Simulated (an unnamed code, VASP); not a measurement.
# Cross-check of SmS between VASP and the unnamed code, part 2 of 3

One calculation is typed for both programs; each brings its own data sets and cutoff. How far apart do they land?

VASP 6.6.1 and the unnamed code.

So far: The structure; the unnamed code: band structure, LDA.

In doubt: a part-filled 4f shell, where there is one, can sit in one of many states, so energies may not be the lowest and differences between runs may mislead; derivatives with an open 4f shell can jump between states, which bears on forces and vibrations.

### 3. VASP: band structure, LDA

Level of this step: LDA, spin-polarised from a ferromagnetic start (one magnetic atom a cell); plane waves and PAW (Sm, S) (VASP).

The same cell, functional (in two slightly different forms), mesh and smearing now go to VASP, with its own data sets and cutoff.

Lines of VASP's logs that name or quote its potential files are left out.

The input, INCAR:

```
SYSTEM = SmS
PREC = Accurate
ENCUT = 450
EDIFF = 1E-06
NELM = 150
ISMEAR = 0
SIGMA = 0.02
LREAL = .FALSE.
ALGO = Normal
GGA = CA
NBANDS = 24
ISPIN = 2
MAGMOM = 5 0
LMAXMIX = 6
AMIX = 0.2
BMIX = 1E-04
AMIX_MAG = 0.8
BMIX_MAG = 1E-04
LORBIT = 11
LWAVE = .FALSE.
LCHARG = .FALSE.
KPAR = 4
```

The input, POSCAR:

```
SmS
1.0
    0.0000000000      2.8310008525      2.8310008525
    2.8310008525      0.0000000000      2.8310008525
    2.8310008525      2.8310008525      0.0000000000
Sm S
1 1
Direct
    0.5000000000      0.5000000000      0.5000000000
    0.0000000000      0.0000000000      0.0000000000
```

The input, KPOINTS:

```
Automatic mesh
0
Gamma
4 4 4
0 0 0
```

The input, KPOINTS_OPT:

```
Line mode
16
Line-mode
Reciprocal
  0.00000000   0.00000000   0.00000000 GAMMA
  0.50000000   0.00000000   0.50000000 X

  0.50000000   0.00000000   0.50000000 X
  0.50000000   0.25000000   0.75000000 W

  0.50000000   0.25000000   0.75000000 W
  0.37500000   0.37500000   0.75000000 K

  0.37500000   0.37500000   0.75000000 K
  0.00000000   0.00000000   0.00000000 GAMMA

  0.00000000   0.00000000   0.00000000 GAMMA
  0.50000000   0.50000000   0.50000000 L

  0.50000000   0.50000000   0.50000000 L
  0.62500000   0.25000000   0.62500000 U

  0.62500000   0.25000000   0.62500000 U
  0.50000000   0.25000000   0.75000000 W

  0.50000000   0.25000000   0.75000000 W
  0.50000000   0.50000000   0.50000000 L

  0.50000000   0.50000000   0.50000000 L
  0.37500000   0.37500000   0.75000000 K

  0.62500000   0.25000000   0.62500000 U
  0.50000000   0.00000000   0.50000000 X
```

PAW data sets: Sm and S (PBE family, release 64).

Run with:

```console
$ mpirun -np 4 vasp_std
```

Numbers of over 12 decimals in the logs are rounded to 6 here.

Log:

```text
[banner, memory and clock lines left out]
running    4 mpi-ranks, on    1 nodes
 distrk:  each k-point on    1 cores,    4 groups
 distr:  one band on    1 cores,    1 groups

 POSCAR found type information on POSCAR SmS
 POSCAR found :  2 types and       2 ions
|                                                                             |
|               ----> ADVICE to this user running VASP <----                  |
|                                                                             |
|     You enforced a specific xc type in the INCAR file but a different       |
|     [... a line on the potential file left out ...]
|     I HOPE YOU KNOW WHAT YOU ARE DOING!                                     |
|                                                                             |

 LDA part: xc-table for (Slater(with rela. corr.)+CA(PZ))
 , standard interpolation
 POSCAR, INCAR and KPOINTS ok, starting setup
 FFT: planning ... GRIDC
 FFT: planning ... GRID_SOFT
 FFT: planning ... GRID
 WAVECAR not read
 entering main loop
       N       E                     dE             d eps       ncg     rms          rms(c)
DAV:   1     0.108783402966E+03    0.10878E+03   -0.72540E+03  1112   0.316E+03
DAV:   2    -0.283596274855E+01   -0.11162E+03   -0.10141E+03  1120   0.330E+02
DAV:   3    -0.156046176104E+02   -0.12769E+02   -0.12457E+02  1288   0.804E+01
DAV:   4    -0.172027360101E+02   -0.15981E+01   -0.15378E+01  1400   0.171E+01
DAV:   5    -0.172792388795E+02   -0.76503E-01   -0.76436E-01  1176   0.528E+00    0.331E+01
DAV:   6    -0.189268666223E+02   -0.16476E+01   -0.42084E+00  1200   0.290E+01    0.254E+01
DAV:   7    -0.187914180503E+02    0.13545E+00   -0.11799E+00  1000   0.183E+01    0.177E+01
DAV:   8    -0.187965517357E+02   -0.51337E-02   -0.19119E-01  1280   0.418E+00    0.124E+01
DAV:   9    -0.188408903105E+02   -0.44339E-01   -0.90367E-01   976   0.140E+01    0.602E+00
DAV:  10    -0.187691731818E+02    0.71717E-01   -0.44128E-01  1024   0.100E+01    0.114E+00
DAV:  11    -0.187678151944E+02    0.13580E-02   -0.23409E-02  1176   0.198E+00    0.982E-01
DAV:  12    -0.187665783399E+02    0.12369E-02   -0.15801E-02  1240   0.182E+00    0.321E-01
DAV:  13    -0.187667385798E+02   -0.16024E-03   -0.10526E-03  1240   0.300E-01    0.191E-01
DAV:  14    -0.187667636421E+02   -0.25062E-04   -0.15612E-04  1472   0.114E-01    0.137E-01
DAV:  15    -0.187668046450E+02   -0.41003E-04   -0.35557E-04  1104   0.260E-01    0.151E-01
DAV:  16    -0.187667703994E+02    0.34246E-04   -0.17706E-04  1096   0.183E-01    0.854E-02
DAV:  17    -0.187667536548E+02    0.16745E-04   -0.60791E-05  1088   0.108E-01    0.523E-02
DAV:  18    -0.187667544225E+02   -0.76775E-06   -0.34233E-05  1080   0.799E-02    0.145E-02
DAV:  19    -0.187667588748E+02   -0.44523E-05   -0.41520E-06   696   0.227E-02    0.150E-02
DAV:  20    -0.187667606386E+02   -0.17638E-05   -0.12815E-06   528   0.194E-02    0.171E-02
DAV:  21    -0.187667598890E+02    0.74952E-06   -0.29682E-06   648   0.281E-02
   1 F= -.18766760E+02 E0= -.18765344E+02  d E =-.283232E-02  mag=     5.8809
 Start KPOINTS_OPT (optional k-point list driver)
k-point batch [1-8\160]
       N       E                     dE             ncg
DAV:   1     0.126193319707E+03   -0.85584E+03     1112
DAV:   2    -0.826105097931E+03   -0.95230E+03     1112
DAV:   3    -0.928202964076E+03   -0.10210E+03     1288
DAV:   4    -0.936422517047E+03   -0.82196E+01     1384
DAV:   5    -0.936880133176E+03   -0.45762E+00     1192
DAV:   6    -0.936918166286E+03   -0.38033E-01     1240
DAV:   7    -0.936920001292E+03   -0.18350E-02     1200
DAV:   8    -0.936920089627E+03   -0.88335E-04     1216
DAV:   9    -0.936920094346E+03   -0.47190E-05     1000
DAV:  10    -0.936920094649E+03   -0.30300E-06      800
[...]
k-point batch [153-160\160]
       N       E                     dE             ncg
DAV:   1     0.322651487970E+02   -0.61978E+04     1088
DAV:   2    -0.837901757957E+03   -0.87017E+03     1120
DAV:   3    -0.945487205438E+03   -0.10759E+03     1280
DAV:   4    -0.954929893778E+03   -0.94427E+01     1352
DAV:   5    -0.955633517893E+03   -0.70362E+00     1160
DAV:   6    -0.955714620220E+03   -0.81102E-01     1256
DAV:   7    -0.955718248065E+03   -0.36278E-02     1200
DAV:   8    -0.955718572586E+03   -0.32452E-03     1272
DAV:   9    -0.955718595397E+03   -0.22810E-04     1008
DAV:  10    -0.955718597739E+03   -0.23416E-05      968
DAV:  11    -0.955718597840E+03   -0.10123E-06      760
```

From OUTCAR (step 3):

```text
ion  position               nearest neighbor table
   1  0.500  0.500  0.500-   2 2.83   2 2.83   2 2.83   2 2.83   2 2.83   2 2.83
   2  0.000  0.000  0.000-   1 2.83   1 2.83   1 2.83   1 2.83   1 2.83   1 2.83

  LATTYP: Found a face centered cubic cell.
 ALAT       =     5.6620017050

 Subroutine GETGRP returns: Found 48 space group operations
 (whereof 48 operations were pure point group operations)

The static configuration has the point symmetry O_h .

 Found      8 irreducible k-points:

   k-points           NKPTS =      8   k-points in BZ     NKDIM =      8   number of bands    NBANDS=     24

   dimension x,y,z NGX =    28 NGY =   28 NGZ =   28
   dimension x,y,z NGXF=    56 NGYF=   56 NGZF=   56

   ENCUT  =  450.0 eV  33.07 Ry    5.75 a.u.   6.92  6.92  6.92*2*pi/ulx,y,z

   NELECT =      22.0000    total number of electrons

 k-points in reciprocal lattice and weights: Automatic mesh
   0.00000000  0.00000000  0.00000000       0.016
   0.25000000  0.00000000  0.00000000       0.125
   0.50000000  0.00000000  0.00000000       0.062
   0.25000000  0.25000000  0.00000000       0.094
   0.50000000  0.25000000  0.00000000       0.375
  -0.25000000  0.25000000  0.00000000       0.188
   0.50000000  0.50000000  0.00000000       0.047
  -0.25000000  0.50000000  0.25000000       0.094

 average (electrostatic) potential at core
       1 -38.7570       2 -86.7735

 E-fermi :   5.0381

 spin component 1
 k-point     1 :       0.0000    0.0000    0.0000
  band No.  band energies     occupation
    ...
      5      -8.6967      1.00000
      6       2.2260      1.00000
      7       2.2260      1.00000
      8       2.2260      1.00000
      9       4.7028      1.00000
     10       5.0469      0.26793
     11       5.0469      0.26793
     12       5.0469      0.26781
     13       5.4919      0.00000
     14       5.4919      0.00000
    ...

 k-point     2 :       0.2500    0.0000    0.0000
  band No.  band energies     occupation
    ...
     10       4.8911      1.00000
     11       4.8911      1.00000
     12       4.9962      0.99846
     13       5.0176      0.92674
     14       5.0176      0.92672
     15       5.0503      0.19517
     16       6.7074      0.00000
     17       7.1378      0.00000
     18       7.1378      0.00000
     19       9.2388      0.00000
    ...

 k-point     3 :       0.5000    0.0000    0.0000
  band No.  band energies     occupation
    ...
     10       4.8243      1.00000
     11       4.8243      1.00000
     12       4.9277      1.00000
     13       4.9277      1.00000
     14       4.9558      1.00000
     15       5.0538      0.13288
     16       8.6426      0.00000
     17       8.7178      0.00000
     18       9.0508      0.00000
     19       9.0508      0.00000
    ...

 k-point     4 :       0.2500    0.2500    0.0000
  band No.  band energies     occupation
    ...
      9       4.3123      1.00000
     10       4.9123      1.00000
     11       4.9123      1.00000
     12       4.9326      1.00000
     13       4.9541      1.00000
     14       5.0863      0.00033
     15       5.2648      0.00000
     16       5.2648      0.00000
     17       7.5342      0.00000
     18       7.9354      0.00000
    ...

 k-point     5 :       0.5000    0.2500    0.0000
  band No.  band energies     occupation
    ...
     10       4.8382      1.00000
     11       4.8664      1.00000
     12       4.9101      1.00000
     13       4.9333      1.00000
     14       4.9475      1.00000
     15       5.0862      0.00033
     16       6.0390      0.00000
     17       9.2249      0.00000
     18       9.5857      0.00000
     19      10.0127      0.00000
    ...

 k-point     6 :      -0.2500    0.2500    0.0000
  band No.  band energies     occupation
    ...
     10       4.8142      1.00000
     11       4.8703      1.00000
     12       4.9221      1.00000
     13       4.9482      1.00000
     14       4.9619      1.00000
     15       5.0403      0.43925
     16       7.5591      0.00000
     17       7.8482      0.00000
     18       8.3570      0.00000
     19       8.9236      0.00000
    ...

  Total       -0.3981739     -0.3981739     -0.3981739     -0.0000000      0.0000000     -0.0000000
  in kB      -14.0583172    -14.0583172    -14.0583172     -0.0000000      0.0000000     -0.0000000
  external PRESSURE =     -14.0583172 kB  Pullay stress =       0.0000000 kB

  energy-cutoff  :      450.00
  volume of cell :       45.38
      direct lattice vectors                 reciprocal lattice vectors
     0.000000000  2.831000852  2.831000852    -0.176615984  0.176615984  0.176615984
     2.831000852  0.000000000  2.831000852     0.176615984 -0.176615984  0.176615984
     2.831000852  2.831000852  0.000000000     0.176615984  0.176615984 -0.176615984

 POSITION                                       TOTAL-FORCE (eV/Angst)
 -----------------------------------------------------------------------------------
      2.83100      2.83100      2.83100         0.000000      0.000000      0.000000
      0.00000      0.00000      0.00000         0.000000     -0.000000     -0.000000
 -----------------------------------------------------------------------------------
    total drift:                                0.000000      0.000000      0.000000

  FREE ENERGIE OF THE ION-ELECTRON SYSTEM (eV)
  ---------------------------------------------------
  free  energy   TOTEN  =       -18.7667598890 eV

  energy  without entropy=      -18.7639275727  energy(sigma->0) =      -18.76534373

 total charge
# of ion       s       p       d       f       tot
--------------------------------------------------
    1        2.016   5.631   0.453   5.519  13.619
    2        1.312   2.430   0.000   0.000   3.741
--------------------------------------------------
tot          3.328   8.061   0.453   5.519  17.361

 magnetization (x)
# of ion       s       p       d       f       tot
--------------------------------------------------
    1       -0.010  -0.066   0.112   5.461   5.496
    2       -0.007  -0.065   0.000   0.000  -0.072
--------------------------------------------------
tot         -0.018  -0.131   0.112   5.461   5.424

[... 6 further parts left out ...]
```

The cell holds one magnetic atom, so no antiferromagnetic order fits into it. The k-mesh is coarse for a metal. Without U or exact exchange the f electrons of Sm come out too delocalised, which can shrink the cell and pin f bands at the Fermi level. The PAW data sets were made with PBE, a small mismatch for LDA.

### 4. Side by side

Known differences besides the PAW data sets themselves: the two LDA forms differ slightly; the cutoff is 420 eV in the unnamed code and 450 eV in VASP; the unnamed code makes its cores anew for this functional, VASP keeps those of its PBE data sets; site moments are counted in spheres of each program's own size. Total energies have different zeros and are not compared.

The two programs side by side:

| quantity | unnamed code | VASP | difference |
| --- | --- | --- | --- |
| pressure (GPa) | -1.11 | -1.41 | +0.30 |
| total moment (μB) | 5.91 | 5.88 | +0.03 |
| moment on Sm1 (μB) | 5.58 | 5.50 | +0.08 |
| moment on S2 (μB) | -0.05 | -0.07 | +0.02 |

### 5. VASP: band structure, PBEsol

Levels along a path test the potential and the projectors away from the mesh points.

Changes to INCAR since step 3:

```diff
@@ -9,3 +9,3 @@
 ALGO = Normal
-GGA = CA
+GGA = PS
 NBANDS = 24
```

POSCAR is that of step 3.

KPOINTS is that of step 3.

KPOINTS_OPT is that of step 3.

Run with:

```console
$ mpirun -np 4 vasp_std
```

Log:

```text
[banner, memory and clock lines left out]
running    4 mpi-ranks, on    1 nodes
[...]
[... a notice as in an earlier step ...]

 LDA part: xc-table for (Slater+PW92), standard interpolation
 POSCAR, INCAR and KPOINTS ok, starting setup
[...]
entering main loop
       N       E                     dE             d eps       ncg     rms          rms(c)
DAV:   1     0.109949886227E+03    0.10995E+03   -0.72589E+03  1112   0.316E+03
DAV:   2    -0.223061546516E+01   -0.11218E+03   -0.10201E+03  1112   0.333E+02
DAV:   3    -0.149990737391E+02   -0.12768E+02   -0.12525E+02  1280   0.806E+01
DAV:   4    -0.166648543261E+02   -0.16658E+01   -0.16051E+01  1376   0.170E+01
[...]
DAV:  18    -0.184742546689E+02   -0.37259E-05   -0.23069E-05   968   0.710E-02    0.185E-02
DAV:  19    -0.184742559423E+02   -0.12734E-05   -0.50479E-06   576   0.315E-02    0.104E-02
DAV:  20    -0.184742562675E+02   -0.32514E-06   -0.83826E-07   584   0.121E-02
   1 F= -.18474256E+02 E0= -.18473111E+02  d E =-.229032E-02  mag=     5.9063
 Start KPOINTS_OPT (optional k-point list driver)
k-point batch [1-8\160]
       N       E                     dE             ncg
DAV:   1     0.156184865960E+03   -0.82585E+03     1112
DAV:   2    -0.804032845500E+03   -0.96022E+03     1096
DAV:   3    -0.907328227365E+03   -0.10330E+03     1352
DAV:   4    -0.914648092073E+03   -0.73199E+01     1384
[...]
DAV:   8    -0.915085423535E+03   -0.12572E-03     1216
DAV:   9    -0.915085428926E+03   -0.53913E-05     1008
DAV:  10    -0.915085429458E+03   -0.53147E-06      832
[...]
k-point batch [153-160\160]
       N       E                     dE             ncg
DAV:   1     0.625214052012E+02   -0.61675E+04     1088
DAV:   2    -0.814561196531E+03   -0.87708E+03     1128
DAV:   3    -0.922197808390E+03   -0.10764E+03     1296
DAV:   4    -0.931704424311E+03   -0.95066E+01     1440
[...]
DAV:   9    -0.932370564474E+03   -0.23332E-04      992
DAV:  10    -0.932370567096E+03   -0.26219E-05      976
DAV:  11    -0.932370567209E+03   -0.11350E-06      768
```

Hardware: 4 MPI ranks of AMD EPYC 7R43 (Zen 3), shared host.

OUTCAR, selected parts (step 5):

```text
  Total        0.2005831      0.2005831      0.2005831     -0.0000000     -0.0000000      0.0000000
  in kB        7.0819843      7.0819843      7.0819843     -0.0000000     -0.0000000      0.0000000
  external PRESSURE =       7.0819843 kB  Pullay stress =       0.0000000 kB

 POSITION                                       TOTAL-FORCE (eV/Angst)
 -----------------------------------------------------------------------------------
      2.83100      2.83100      2.83100        -0.000000     -0.000000     -0.000000
      0.00000      0.00000      0.00000         0.000000      0.000000      0.000000
 -----------------------------------------------------------------------------------
    total drift:                                0.000000      0.000000      0.000000

  FREE ENERGIE OF THE ION-ELECTRON SYSTEM (eV)
  ---------------------------------------------------
  free  energy   TOTEN  =       -18.4742562675 eV

  energy  without entropy=      -18.4719659435  energy(sigma->0) =      -18.47311111

 magnetization (x)
# of ion       s       p       d       f       tot
--------------------------------------------------
    1       -0.015  -0.082   0.124   5.460   5.487
    2       -0.009  -0.083   0.000   0.000  -0.092
--------------------------------------------------
tot         -0.024  -0.165   0.124   5.460   5.395

[... 2 parts as in an earlier step ...]

[... 1 further part left out ...]
[key lines of the parts left out:]
E-fermi :   5.1882
```

LASPH is off, so gradient terms of the non-spherical density inside the spheres are left out; for open d or f shells this can shift gaps and moments.

### 6. The unnamed code: band structure, PBEsol

The same cell, functional, mesh and smearing now go to the unnamed code, which takes its cutoff from its data sets.

The input, input.yaml:

```yaml
crystal:
  lattice:
    - [0.0, 2.8310008525, 2.8310008525]
    - [2.8310008525, 0.0, 2.8310008525]
    - [2.8310008525, 2.8310008525, 0.0]
  atoms:
    - { symbol: Sm, position: [0.5, 0.5, 0.5], spin: 5.0 }
    - { symbol: S, position: [0.0, 0.0, 0.0] }
hamiltonian:
  xc: pbesol
  pseudopotentials: { kind: paw }
magnetization:
  spin_polarized: true
kpoints:
  mp_grid: { grid: [4, 4, 4] }
  band_path:
    path:
      - [0.0, 0.0, 0.0]
      - [0.16667, 0.0, 0.16667]
      - [0.33333, 0.0, 0.33333]
      - [0.5, 0.0, 0.5]
      - [0.5, 0.08333, 0.58333]
      - [0.5, 0.18333, 0.68333]
      - [0.5, 0.25, 0.75]
      - [0.45, 0.3, 0.75]
      - [0.40833, 0.34167, 0.75]
      - [0.35, 0.35, 0.7]
      - [0.225, 0.225, 0.45]
      - [0.075, 0.075, 0.15]
      - [0.03333, 0.03333, 0.03333]
      - [0.23333, 0.23333, 0.23333]
      - [0.4, 0.4, 0.4]
      - [0.51667, 0.46667, 0.51667]
      - [0.55833, 0.38333, 0.55833]
      - [0.60833, 0.28333, 0.60833]
      - [0.60833, 0.25, 0.64167]
      - [0.55833, 0.25, 0.69167]
      - [0.51667, 0.25, 0.73333]
      - [0.5, 0.3, 0.7]
      - [0.5, 0.38333, 0.61667]
      - [0.5, 0.48333, 0.51667]
      - [0.475, 0.475, 0.55]
      - [0.425, 0.425, 0.65]
      - [0.38333, 0.38333, 0.73333]
      - [0.59167, 0.18333, 0.59167]
      - [0.55, 0.1, 0.55]
      - [0.5, 0.0, 0.5]
    npoints: 1
scf:
  occupations: { method: gaussian, width: 0.02 }
  n_extra_bands: 11
output:
  forces: true
  stress: true
  eigenvalues: true
  write_density: true
  write_potential: true
  elf: true
  volumetric_format: npy
```

Run with:

```console
$ dft run input.yaml --threads 2 --pin off --max-ram 4608MiB --backend cpu --events-out ev --progress --plain --runs-dir out
```

Log:

```text
[...]
Crystal: 2 atoms, lattice volume = 45.378 Å³
Basis set: ecut = 420 eV, 893 PW (Γ), exchange–correlation on 54×54×54 points (8 copies of the dense FFT grid, shifted against one another)
Bands: 22, of which v1, the nominal top of the filled ones, is band 11 counted from 1 (10 counted from 0)
Symmetry: 48 space group operations
[...]
k-point 1 ↑: bands = [... 7 lower, 8.5128, 11.8130, 11.8130, 11.8278, 11.9539, 12.1710, 12.1710, 12.1945, ... 7 higher]
  k-point 2 ↑: bands = [... 7 lower, 7.9094, 11.7552, 11.7552, 11.8771, 11.9574, 12.0740, 12.0740, 12.1872, ... 7 higher]
  k-point 7 ↓: bands = [... 7 lower, 8.7124, 14.1172, 14.1172, 15.4629, 15.7574, 15.7728, 15.7728, 15.9207, ... 7 higher]
[key lines of the parts left out:]
SCF converged after 16 iterations
Magnetization: 5.9062 μB (13.9531 up, 8.0469 down)
Free energy (F): -9034.106315 eV
Fermi energy:    12.180633 eV
P = ⅓ Tr σ = 1.4225 GPa (14.225 kbar)
```

Run time: 5 s. Hardware: 2 threads of Arm Neoverse N1, shared host; peak memory 0.29 GiB; 8.7 s of CPU time.

### 7. Side by side

What differs besides the data sets and the points named for the pairs above, as far as they apply: VASP leaves aspherical gradient terms in its spheres out (LASPH is not set), the unnamed code keeps them. Total energies have different zeros and are not compared.

Both answers:

| quantity | unnamed code | VASP | difference |
| --- | --- | --- | --- |
| pressure (GPa) | 1.42 | 0.71 | +0.71 |
| total moment (μB) | 5.91 | 5.91 | 0.00 |
| moment on Sm1 (μB) | 5.57 | 5.49 | +0.09 |
| moment on S2 (μB) | -0.06 | -0.09 | +0.04 |

[end of part 2 of 3]

[Lines on the potential files, build, host, timing and source positions are cut from VASP's logs without a mark.]

[Logs are printed without paths, hosts, clocks, repeated set-up lines and the standing remarks that a program may print on its own settings, such as how far it seeks lower states.]

[Hosts, paths, dates, database ids (printed as entryN), source tags and the programs' standing remarks are cut or masked in the printed files.]
